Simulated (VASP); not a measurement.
Crystal: Cd2SeS.

```xyz
4
Lattice="4.2977 0.0000 0.0000 -2.1488 3.7219 0.0000 0.0000 0.0000 7.0079" Properties=species:S:1:pos:R:3 pbc="T T T"
Cd    0.0000    2.4813    0.0676
Cd    0.0000    0.0000    3.4354
Se    0.0000    2.4813    4.3851
S     0.0000    0.0000    0.8576
```

The cell comes from a database or a generator and needn't be the stable form of this composition.

| Quantity | Value |
| --- | --- |
| Program | VASP 6.6.1 |
| Task | relaxation of cell and atoms |
| Functional | PBEsol |
| Potentials or basis | VASP PAW PBE potentials, release 64 (Cd, Se, S) |
| Cutoff | 600 eV |
| k mesh | 6 × 6 × 4 |
| Occupations | gaussian, width 0.02 eV |
| Spin | no spin polarisation |

At the start: pressure -2.7 GPa; volume 28.02 Å³/atom.

**Question.** How do energy, volume and symmetry change on relaxing?

**Answer.** Over 7 steps the energy falls by 13.3 meV/atom and the volume is 26.55 Å³/atom (-5.3 %); space group P3m1 (No. 156, to 0.05 Å).

The path:
```csv
step,energy change (eV),largest force (eV/Å),pressure (GPa),volume (Å³)
1,0.0000,0.0326,-2.70,112.09
2,-0.0487,0.0623,0.88,104.60
3,-0.0528,0.0489,0.00,106.15
4,-0.0528,0.0500,0.05,106.03
5,-0.0531,0.0334,0.07,106.02
6,-0.0534,0.0085,0.06,105.98
7,-0.0534,0.0044,-0.03,106.21
```

Final structure:
```yaml
crystal:
  lattice:
    - [4.21976, 0.00000, 0.00000]
    - [-2.10988, 3.65442, 0.00000]
    - [0.00000, 0.00000, 6.88716]
  atoms:
    - { symbol: Cd, position: [0.33333, 0.66667, 0.01067] }
    - { symbol: Cd, position: [0.00000, 0.00000, 0.48895] }
    - { symbol: Se, position: [0.33333, 0.66667, 0.62681] }
    - { symbol: S, position: [0.00000, 0.00000, 0.12157] }
```

Caveat: the PAW data sets were made with another functional, which shifts forces and pressure a little.

Cost: the PBEsol cell relaxation behind this (4 atoms in its input) took 3 min of wall time on 2 MPI ranks of Intel Xeon Platinum 8488C (Sapphire Rapids). The command was `mpirun -np 2 vasp_std > vasp.out`. The host was shared with other jobs, which can slow a run.
